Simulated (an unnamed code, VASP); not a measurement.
# SiO2 (amorphous SiO2): VASP beside the unnamed code

Aim: how closely do two programs agree when they are given the same cell, functional and k mesh? Of the first pair: The structure shown is the start of the unnamed-code relaxation below; VASP solves that cell, so the two are compared at the walk's first step.

Calculated with the unnamed code; plane waves, with VASP 6.6.1 beside it; PBE.

## 1. The starting structure

The cell holds 96 atoms: 32 Si and 64 O. Its edges and angles: a = 11.322 Å, b = 11.322 Å, c = 11.322 Å, α = 90.0°, β = 90.0°, γ = 90.0°. As first built, before any earlier steps moved the atoms or strained the cell (in the runner's words): 96 atoms (32 Si, 64 O) placed at random at 2.2 g/cm^3, melted at 5000 K for 10 ps at fixed volume with the Morse and Coulomb pair potential with partial charges (Pedone, Malavasi, Menziani, Cormack and Segre, J. Phys. Chem. B 110, 11780 (2006)). Quenched from 5000 K to 300 K at 50 K/ps and fixed volume, held 5 ps, then minimised at fixed cell.

## 2. The unnamed code: relaxation, PBE

The unnamed code runs on its default PAW (the set named soft_2) files.

The two programs are compared at the cell with which this relaxation starts, whose forces are those of its first step.

input.yaml

```yaml
crystal:
  lattice:
    - [11.3216, 0.0, 0.0]
    - [0.0, 11.3216, 0.0]
    - [0.0, 0.0, 11.3216]
  atoms:
    - { symbol: Si, position: [0.18464, 0.6563, 0.1858] }
    - { symbol: Si, position: [0.91498, 0.27163, 0.20262] }
    - { symbol: Si, position: [0.44086, 0.55812, 0.87052] }
    - { symbol: Si, position: [0.00161, 0.08978, 0.56891] }
    - { symbol: Si, position: [0.62499, 0.52156, 0.54547] }
    - { symbol: Si, position: [0.8564, 0.90616, 0.41663] }
    - { symbol: Si, position: [0.24835, 0.76092, 0.56045] }
    - { symbol: Si, position: [0.63625, 0.58988, 0.28353] }
    - { symbol: Si, position: [0.82231, 0.79956, 0.92562] }
    - { symbol: Si, position: [0.81842, 0.04625, 0.78648] }
    - { symbol: Si, position: [0.28537, 0.19043, 0.788] }
    - { symbol: Si, position: [0.27987, 0.29165, 0.04761] }
    - { symbol: Si, position: [0.51323, 0.02701, 0.15978] }
    - { symbol: Si, position: [0.65387, 0.37634, 0.84313] }
    - { symbol: Si, position: [0.48391, 0.09296, 0.4392] }
    - { symbol: Si, position: [0.7116, 0.18516, 0.02235] }
    - { symbol: Si, position: [0.40958, 0.51348, 0.13595] }
    - { symbol: Si, position: [0.90614, 0.48616, 0.78782] }
    - { symbol: Si, position: [0.84328, 0.4561, 0.39271] }
    - { symbol: Si, position: [0.02525, 0.67758, 0.42173] }
    - { symbol: Si, position: [0.24183, 0.54672, 0.69252] }
    - { symbol: Si, position: [0.05144, 0.45908, 0.03489] }
    - { symbol: Si, position: [0.08447, 0.32812, 0.65334] }
    - { symbol: Si, position: [0.61611, 0.71278, 0.7518] }
    - { symbol: Si, position: [0.51047, 0.28873, 0.63193] }
    - { symbol: Si, position: [0.22313, 0.90932, 0.78783] }
    - { symbol: Si, position: [0.26268, 0.90417, 0.06456] }
    - { symbol: Si, position: [0.71802, 0.84257, 0.18758] }
    - { symbol: Si, position: [0.65192, 0.93595, 0.59797] }
    - { symbol: Si, position: [0.22751, 0.996, 0.44635] }
[... 60 atom lines left out ...]
    - { symbol: O, position: [0.30065, 0.57329, 0.20587] }
    - { symbol: O, position: [0.14997, 0.62804, 0.77575] }
    - { symbol: O, position: [0.37881, 0.37663, 0.10427] }
    - { symbol: O, position: [0.1096, 0.67186, 0.30554] }
    - { symbol: O, position: [0.3459, 0.06919, 0.46526] }
    - { symbol: O, position: [0.97012, 0.38899, 0.70769] }
kpoints:
  mp_grid: { grid: [1, 1, 1] }
hamiltonian:
  xc: pbe
scf:
  occupations: { method: fermi_dirac, width: 0.025 }
output:
  forces: true
relax:
  f_tol: 0.04
  max_steps: 250
  cell: {}
```

Run with:

```
$ dft run input.yaml --threads 4 --pin off --max-ram 8192MiB --backend cpu --events-out ev --progress --plain --runs-dir out
```

Numbers of over 12 decimals in the logs are rounded to 6 here.

The log of the run:

```text
Engine: dft, aarch64-unknown-linux-gnu
Pseudopotentials: kind: paw
Pseudopotential: Si, paw, valence charge 4, recommended cutoff 420 eV (normal), Si.paw
Pseudopotential: O, paw, valence charge 6, recommended cutoff 420 eV (normal), O.paw
Functional definition: PBE
  parameter kappa = 0.804
  parameter beta = 0.066725
  exchange = pbe_x(kappa = kappa, mu = beta*pi^2/3)
  correlation = pbe_c(beta = beta)
Crystal: 96 atoms, lattice volume = 1451.187 Å³
Basis set: ecut = 420 eV, 28353 PW (Γ), exchange–correlation on 160×160×160 points (8 copies of the dense FFT grid, shifted against one another)
Bands: 352, of which v1, the nominal top of the filled ones, is band 256 counted from 1 (255 counted from 0)
Symmetry: 1 space group operations
Space group: P1 (ITA 1), of the structure as read, at distance tolerance 1.1e-4 Å
k-points: 1
Non-local potential: Si, projectors of the file, l = 0: 2, l = 1: 2, l = 2: 2
Non-local potential: O, projectors of the file, l = 0: 2, l = 1: 2, l = 2: 1
PAW form: soft (Blöchl's): semilocal exchange-correlation on the pseudo side does not see the compensation charge
PAW one-centre angular grid: Si, 110 points (default); XC on 64 Gauss nodes
PAW one-centre angular grid: O, 110 points (default); XC on 64 Gauss nodes
Initial density: superposition of atomic densities (neutral atoms: chi_scale 0, normalization atom), corrected by the library's trained network
Initial wavefunctions: pseudopotential atomic-orbital guess
Functional: x = pbe(κ = 0.804, μ = 0.219515), c = pbe(β = 0.066725)
SCF iter   1: F=—  HF=-56759.723382 eV  |F-HF|=—  |Δ(HF+E_count)|=         —  Δρ=1.89e-3  dr2=4.62e-2  ethr=1.77e-3  ⟨swp⟩=7.0  Hψ=1732  notcnv=0  defer=54
preconditioner: auto → Resta (q_TF=auto, 2.293 Å⁻¹)  ε∞=2.9  [insulator: Δε(μ)=4.599 eV  Ē_g=16.191 eV  σ=0.025 eV  W_gap=1.00  n_scr=304 (ndim 8)  ℏωp=22.1 eV  f_vac=0.244  D(μ)=0.00/eV (n_scr^D=0)  ε∞_Penn≈2.9]
SCF iter   2: F=—  HF=-56759.721328 eV  |F-HF|=—  |Δ(HF+E_count)|=   2.05e-3  Δρ=8.95e-4  dr2=9.59e-3  ethr=9.03e-6  ⟨swp⟩=2.0  Hψ=604  notcnv=0  defer=89
SCF iter   3: F=—  HF=-56759.724631 eV  |F-HF|=—  |Δ(HF+E_count)|=   3.30e-3  Δρ=3.51e-4  dr2=2.22e-3  ethr=1.87e-6  ⟨swp⟩=3.0  Hψ=459  notcnv=0  defer=89
SCF iter   4: F=—  HF=-56759.724650 eV  |F-HF|=—  |Δ(HF+E_count)|=   1.94e-5  Δρ=9.92e-5  dr2=1.99e-4  ethr=4.34e-7  ⟨swp⟩=2.0  Hψ=455  notcnv=0  defer=89
SCF iter   5: F=—  HF=-56759.724621 eV  |F-HF|=—  |Δ(HF+E_count)|=   2.93e-5  Δρ=6.33e-5  dr2=4.59e-5  ethr=3.90e-8  ⟨swp⟩=2.0  Hψ=456  notcnv=0  defer=89
SCF iter   6: F=—  HF=-56759.722796 eV  |F-HF|=—  |Δ(HF+E_count)|=   1.83e-3  Δρ=1.53e-5  dr2=3.40e-6  ethr=8.96e-9  ⟨swp⟩=2.0  Hψ=559  notcnv=0  defer=89
SCF iter   7: F=—  HF=-56759.722796 eV  |F-HF|=—  |Δ(HF+E_count)|=   1.36e-7  Δρ=5.11e-6  dr2=3.89e-7  ethr=6.63e-10  ⟨swp⟩=2.0  Hψ=469  notcnv=0  defer=89
SCF iter   8: F=—  HF=-56759.722796 eV  |F-HF|=—  |Δ(HF+E_count)|=   1.11e-7  Δρ=3.34e-6  dr2=1.28e-7  ethr=1.95e-11  ⟨swp⟩=4.0  Hψ=1060  notcnv=0
SCF iter   9: F=-56759.722796 eV  HF=-56759.722796 eV  |F-HF|=6.58e-9  |Δ(HF+E_count)|=   4.67e-8  Δρ=5.58e-7  dr2=5.62e-9  ethr=1.95e-11  ⟨swp⟩=4.0  Hψ=1046  notcnv=0
SCF 1 converged in 9 iterations: F = -56759.722796 eV  dr2 = 5.62e-9
  greatest PAW one-centre occupation: 0.865 electrons in one spin orbital (limit 2), on the O atom at site 56 (counted from 0), in its partial waves of l = 0
relax step   1: F+E_penalty+E_count = -56759.72279579 eV  Δ(F+E_penalty+E_count) = +0.000e0 eV  max|allowed force component| = 2.270e0 eV/Å  Δτ_max = 0.0000 Å  P = -0.112 GPa  Ω = 1451.187 Å³  (9 SCF iters, dr2 threshold 1.00e-7 eV, accepted)
Crystal: 96 atoms, lattice volume = 1447.922 Å³
Basis set: ecut = 420 eV, 28265 PW (Γ), exchange–correlation on 160×160×160 points (8 copies of the dense FFT grid, shifted against one another)
Initial density: handed on by an earlier stage of this run
Initial wavefunctions: those handed on with the density
iter 1 solved again at ethr=7.29e-5 eV; its pass at ethr=3.10e-3 eV (dr2=3.73e-1 eV) is discarded
SCF iter   1: F=—  HF=-56761.984701 eV  |F-HF|=—  |Δ(HF+E_count)|=         —  Δρ=6.25e-3  dr2=3.60e-1  ethr=7.29e-5  ⟨swp⟩=6.0  Hψ=1939  notcnv=0
preconditioner: auto → Resta (q_TF=auto, 2.294 Å⁻¹)  ε∞=2.8  [insulator: Δε(μ)=4.890 eV  Ē_g=16.271 eV  σ=0.025 eV  W_gap=1.00  n_scr=280 (ndim 8)  ℏωp=22.1 eV  f_vac=0.244  D(μ)=0.00/eV (n_scr^D=0)  ε∞_Penn≈2.8]
SCF iter   2: F=—  HF=-56761.930370 eV  |F-HF|=—  |Δ(HF+E_count)|=   5.43e-2  Δρ=3.27e-3  dr2=9.21e-2  ethr=7.03e-5  ⟨swp⟩=5.0  Hψ=696  notcnv=0
SCF iter   3: F=—  HF=-56761.928866 eV  |F-HF|=—  |Δ(HF+E_count)|=   1.50e-3  Δρ=1.24e-3  dr2=1.68e-2  ethr=1.80e-5  ⟨swp⟩=3.0  Hψ=641  notcnv=0
SCF iter   4: F=—  HF=-56761.925994 eV  |F-HF|=—  |Δ(HF+E_count)|=   2.87e-3  Δρ=2.43e-4  dr2=8.34e-4  ethr=3.28e-6  ⟨swp⟩=2.0  Hψ=543  notcnv=0
[...]
atom  92  O     -0.00075972    -0.00089882    -0.00142705
  atom  93  O     -0.00172615     0.00095942    -0.00045119
  atom  94  O      0.00061738     0.00031061     0.00033341
  atom  95  O     -0.00432272     0.00216055     0.00130403
  atom  96  O     -0.00274973    -0.00273464    -0.00243555
  max |Σ_I F_I| component: 2.65e-5 eV/Å
--- Stress (GPa, compression-positive) ---
       -0.004895      -0.008144       0.000387
       -0.008143      -0.007028      -0.003733
        0.000385      -0.003735      -0.014356
  P = ⅓ Tr σ = -0.0088 GPa (-0.088 kbar)
--- Relaxed structure (8 steps of the walk, 8 accepted, 2 SCFs on fresh bases) ---
  F+E_penalty+E_count = -56764.93636118 eV   max|allowed force component| = 1.072e-2 eV/Å   (the final SCF, on the basis selected at the relaxed cell)
  cell:  # Å, volume = 1383.0201 Å³
    - [11.224418, -0.397341, 0.063051]
    - [-0.397341, 11.284000, -0.252310]
    - [0.063051, -0.252310, 10.939002]
  atoms:
    - { symbol: Si, position: [0.195052, 0.661728, 0.188833] }
    - { symbol: Si, position: [0.920254, 0.269966, 0.209098] }
    - { symbol: Si, position: [0.438206, 0.554457, 0.864465] }
    - { symbol: Si, position: [0.011464, 0.089919, 0.569164] }
    - { symbol: Si, position: [0.620330, 0.510573, 0.537903] }
    - { symbol: Si, position: [0.856378, 0.908476, 0.412607] }
    - { symbol: Si, position: [0.232199, 0.768258, 0.557245] }
    - { symbol: Si, position: [0.641280, 0.584690, 0.280115] }
    - { symbol: Si, position: [0.828576, 0.802543, 0.923970] }
    - { symbol: Si, position: [0.827915, 0.046558, 0.785380] }
    - { symbol: Si, position: [0.275430, 0.196313, 0.789864] }
    - { symbol: Si, position: [0.277190, 0.297726, 0.052974] }
    - { symbol: Si, position: [0.523800, 0.013679, 0.157187] }
    - { symbol: Si, position: [0.645450, 0.372707, 0.852835] }
    - { symbol: Si, position: [0.496833, 0.080765, 0.440346] }
    - { symbol: Si, position: [0.717159, 0.183376, 0.018892] }
    - { symbol: Si, position: [0.406451, 0.527049, 0.131272] }
    - { symbol: Si, position: [0.907056, 0.477127, 0.794617] }
    - { symbol: Si, position: [0.830957, 0.455899, 0.385057] }
    - { symbol: Si, position: [0.016323, 0.686242, 0.417445] }
    - { symbol: Si, position: [0.235139, 0.558987, 0.688290] }
    - { symbol: Si, position: [0.059590, 0.455490, 0.039983] }
    - { symbol: Si, position: [0.082497, 0.329010, 0.658695] }
    - { symbol: Si, position: [0.620927, 0.711672, 0.747970] }
    - { symbol: Si, position: [0.509139, 0.282065, 0.633306] }
    - { symbol: Si, position: [0.212014, 0.912137, 0.789218] }
    - { symbol: Si, position: [0.261471, 0.912085, 0.065140] }
    - { symbol: Si, position: [0.715563, 0.842090, 0.191663] }
    - { symbol: Si, position: [0.659035, 0.931441, 0.597143] }
    - { symbol: Si, position: [0.228675, 0.993031, 0.443701] }
    - { symbol: Si, position: [0.033063, 0.707150, 0.802725] }
    - { symbol: Si, position: [0.138649, 0.102842, 0.196701] }
    - { symbol: O, position: [0.578817, 0.574586, 0.415546] }
    - { symbol: O, position: [0.796138, 0.136981, 0.900422] }
    - { symbol: O, position: [0.699240, 0.717459, 0.259005] }
    - { symbol: O, position: [0.076084, 0.846696, 0.772997] }
    - { symbol: O, position: [0.883857, 0.327957, 0.344352] }
    - { symbol: O, position: [0.583962, 0.887326, 0.167822] }
    - { symbol: O, position: [0.953562, 0.735510, 0.928560] }
    - { symbol: O, position: [0.158757, 0.268596, 0.762309] }
    - { symbol: O, position: [0.131529, 0.014753, 0.554352] }
    - { symbol: O, position: [0.512727, 0.418886, 0.587204] }
    - { symbol: O, position: [0.171325, 0.038216, 0.320412] }
    - { symbol: O, position: [0.170682, 0.374943, 0.00740878] }
    - { symbol: O, position: [0.949524, 0.082915, 0.705964] }
    - { symbol: O, position: [0.979412, 0.385262, 0.141231] }
    - { symbol: O, position: [0.324141, 0.229025, 0.928845] }
    - { symbol: O, position: [0.494621, 0.678450, 0.814851] }
    - { symbol: O, position: [0.943121, 0.800802, 0.387477] }
    - { symbol: O, position: [0.235933, 0.209653, 0.161406] }
    - { symbol: O, position: [0.387454, 0.983918, 0.108566] }
    - { symbol: O, position: [0.718656, 0.038810, 0.686680] }
    - { symbol: O, position: [0.596815, 0.835002, 0.686208] }
    - { symbol: O, position: [0.148853, 0.997673, 0.088795] }
    - { symbol: O, position: [0.334475, 0.501810, 0.770348] }
    - { symbol: O, position: [0.230144, 0.055927, 0.785017] }
[...]
- { symbol: O, position: [0.802975, 0.212064, 0.136597] }
    - { symbol: O, position: [0.385374, 0.584264, -8.379189781720052e-5] }
    - { symbol: O, position: [0.311076, 0.589224, 0.222921] }
    - { symbol: O, position: [0.157560, 0.637060, 0.789725] }
    - { symbol: O, position: [0.383451, 0.383330, 0.116548] }
    - { symbol: O, position: [0.115926, 0.670502, 0.312037] }
    - { symbol: O, position: [0.354102, 0.069013, 0.466662] }
    - { symbol: O, position: [0.952958, 0.368199, 0.707800] }
```

Elapsed: 2.2 min, on 4 threads of Arm Neoverse V1, shared host; peak memory 1.7 GiB.

## 3. VASP: single point, PBE, start cell, pair 1

The same cell, functional, mesh and smearing now go to VASP, with its own data sets.

Lines of VASP's logs that name or quote its potential files are left out.

INCAR

```
SYSTEM = SiO2
PREC = Accurate
ENCUT = 520
EDIFF = 1E-06
NELM = 120
ISMEAR = -1
SIGMA = 0.025
LREAL = Auto
ALGO = Normal
GGA = PE
NBANDS = 328
LORBIT = 11
LWAVE = .FALSE.
LCHARG = .FALSE.
ISIF = 2
LASPH = .TRUE.
GGA_COMPAT = .FALSE.
EFERMI = MIDGAP
NCORE = 2
```

POSCAR

```
SiO2
1.0
   11.3216000000      0.0000000000      0.0000000000
    0.0000000000     11.3216000000      0.0000000000
    0.0000000000      0.0000000000     11.3216000000
Si O
32 64
Direct
    0.1846382137      0.6563029960      0.1858041266
    0.9149766817      0.2716312182      0.2026215376
    0.4408564161      0.5581189938      0.8705218344
    0.0016075466      0.0897841295      0.5689125212
    0.6249911673      0.5215605568      0.5454706049
    0.8563983889      0.9061616733      0.4166283917
    0.2483482900      0.7609171849      0.5604508197
    0.6362528265      0.5898812889      0.2835288298
    0.8223131006      0.7995601328      0.9256200537
    0.8184178915      0.0462478802      0.7864789429
    0.2853660260      0.1904324477      0.7879981628
    0.2798721029      0.2916460571      0.0476081119
    0.5132313454      0.0270103166      0.1597830695
    0.6538740107      0.3763425664      0.8431317128
    0.4839068683      0.0929638920      0.4391958734
    0.7116043669      0.1851593414      0.0223466648
    0.4095799180      0.5134786603      0.1359525155
    0.9061440079      0.4861592001      0.7878215093
    0.8432818683      0.4561016111      0.3927095110
    0.0252526145      0.6775809073      0.4217336772
    0.2418297767      0.5467160119      0.6925169587
    0.0514414924      0.4590782222      0.0348890616
    0.0844668598      0.3281161673      0.6533440503
    0.6161143301      0.7127791125      0.7518018655
    0.5104667185      0.2887312747      0.6319336490
    0.2231310062      0.9093237705      0.7878303420
    0.2626837196      0.9041743217      0.0645580130
    0.7180168881      0.8425664217      0.1875794941
    0.6519219898      0.9359542821      0.5979720181
    0.2275120124      0.9959987988      0.4463503392
[... 60 atom lines left out ...]
    0.3006465517      0.5732935274      0.2058719616
    0.1499699689      0.6280384398      0.7757472442
    0.3788068824      0.3766340447      0.1042697145
    0.1095958168      0.6718573347      0.3055398530
    0.3458963397      0.0691863341      0.4652610938
    0.9701190644      0.3889909553      0.7076914924
```

KPOINTS

```
Automatic mesh
0
Gamma
1 1 1
0 0 0
```

Potentials, in the order of the species: Si and O (PBE family, release 64).

Run with:

```
$ mpirun -np 8 vasp_gam
```

The log of the run:

```text
[banner, memory and clock lines left out]
running    8 mpi-ranks, on    1 nodes
[...]
LDA part: xc-table for (Slater+PW92), standard interpolation
 POSCAR, INCAR and KPOINTS ok, starting setup
[...]
entering main loop
       N       E                     dE             d eps       ncg     rms          rms(c)
DAV:   1     0.472938403759E+04    0.47294E+04   -0.29862E+05   680   0.150E+03
DAV:   2    -0.416630802789E+03   -0.51460E+04   -0.49693E+04   800   0.370E+02
DAV:   3    -0.845730716531E+03   -0.42910E+03   -0.42642E+03   776   0.115E+02
DAV:   4    -0.854664997933E+03   -0.89343E+01   -0.88972E+01   792   0.178E+01
[...]
DAV:  18    -0.748345354084E+03    0.61048E-05   -0.24114E-05   784   0.128E-02    0.173E-02
DAV:  19    -0.748345351604E+03    0.24796E-05   -0.12211E-05   736   0.771E-03    0.803E-03
DAV:  20    -0.748345351560E+03    0.44420E-07   -0.98506E-07   496   0.296E-03
   1 F= -.74834535E+03 E0= -.74834535E+03  d E =0.000000E+00
```

Parts of OUTCAR (step 3):

```text
  Total        2.2524292     10.8343474    -14.0589738    -28.3095008    -19.9706533      3.9322821
  in kB        2.4867854     11.9616177    -15.5217535    -31.2549907    -22.0485196      4.3414202
  external PRESSURE =      -0.3577835 kB  Pullay stress =       0.0000000 kB

 POSITION                                       TOTAL-FORCE (eV/Angst)
 -----------------------------------------------------------------------------------
      2.09040      7.43040      2.10360        -0.200498     -0.853613     -0.665640
     10.35900      3.07530      2.29400         0.801425      1.187000     -1.239094
      4.99120      6.31880      9.85570         0.830882     -0.506306     -0.261060
      0.01820      1.01650      6.44100        -0.336449     -0.774448      0.439344
      7.07590      5.90490      6.17560         1.184165     -0.570897     -1.259867
      9.69580     10.25920      4.71690        -0.185589     -0.179391      0.899018
      2.81170      8.61480      6.34520        -2.243622      0.172816      0.640223
[...]
1.01230      9.54490      8.79040        -0.352569      1.049689      0.139389
     10.02960      3.77940      3.74770         0.282469     -1.030345      0.445527
      6.78080     10.36520      1.94980        -0.349167     -0.543389     -0.051484
     10.76020      8.34190     10.36910         0.308273     -0.150459      1.357752
      1.86600      2.89100      8.45920        -0.216503     -0.245098      0.456696
      1.43200      0.22130      6.18560         0.298324     -0.068690      0.655106
[...]
-----------------------------------------------------------------------------------
    total drift:                                0.049841      0.020997     -0.011020

  FREE ENERGIE OF THE ION-ELECTRON SYSTEM (eV)
  ---------------------------------------------------
  free  energy   TOTEN  =      -748.3453515598 eV

  energy  without entropy=     -748.3453515598  energy(sigma->0) =     -748.34535156

[... 3 further parts left out ...]
[key lines of the parts left out:]
E-fermi :   2.5125
```

The run ends at a pressure of -0.04 GPa, with forces up to 2.4 eV/Å.

## 4. Side by side

Known differences besides the potentials themselves: the cutoff is 420 eV in the unnamed code and 520 eV in VASP (PREC = Accurate, projectors in real space). Total energies have different zeros and are not compared.

Forces on 7 of the 96 atoms, those with the largest forces and the largest differences (eV/Å; atoms numbered as in POSCAR):

```csv
atom,"unnamed code x, y, z","VASP x, y, z"
Si7,"-2.270, 0.164, 0.649","-2.244, 0.173, 0.640"
Si8,"0.812, -0.637, 1.652","0.780, -0.620, 1.611"
Si12,"-2.066, 0.778, -0.222","-2.035, 0.764, -0.220"
Si18,"1.748, 0.863, 1.183","1.709, 0.842, 1.188"
Si19,"-1.689, 1.812, -0.314","-1.646, 1.785, -0.301"
Si21,"-1.643, 1.540, 0.843","-1.637, 1.523, 0.840"
Si29,"1.792, 0.714, 0.143","1.753, 0.705, 0.136"
```

The forces differ by 12 meV/Å r.m.s., which is 1.8 % of the r.m.s. force of 0.652 eV/Å (both taken over all components).

## 5. The unnamed code: relaxation, PBE

This run makes the geometry at which the two programs are then compared. The cell compared in this pair holds 1383.02 Å³, against 1451.19 Å³ for the pair before.

The structure compared here is the end of the unnamed-code relaxation.

This is the run of step 2 again, met here at its other cell.

(Continued in part 2 of 2.)

[Lines on the potential files, build, host, timing and source positions are cut from VASP's logs without a mark.]

[Logs are printed without paths, hosts, clocks, repeated set-up lines and the standing remarks that a program may print on its own settings, such as how far it seeks lower states.]

[Hosts, paths, dates, database ids (printed as entryN), source tags and the programs' standing remarks are cut or masked in the printed files.]

[VASP runs that did not converge can be left out without a line of their own.]
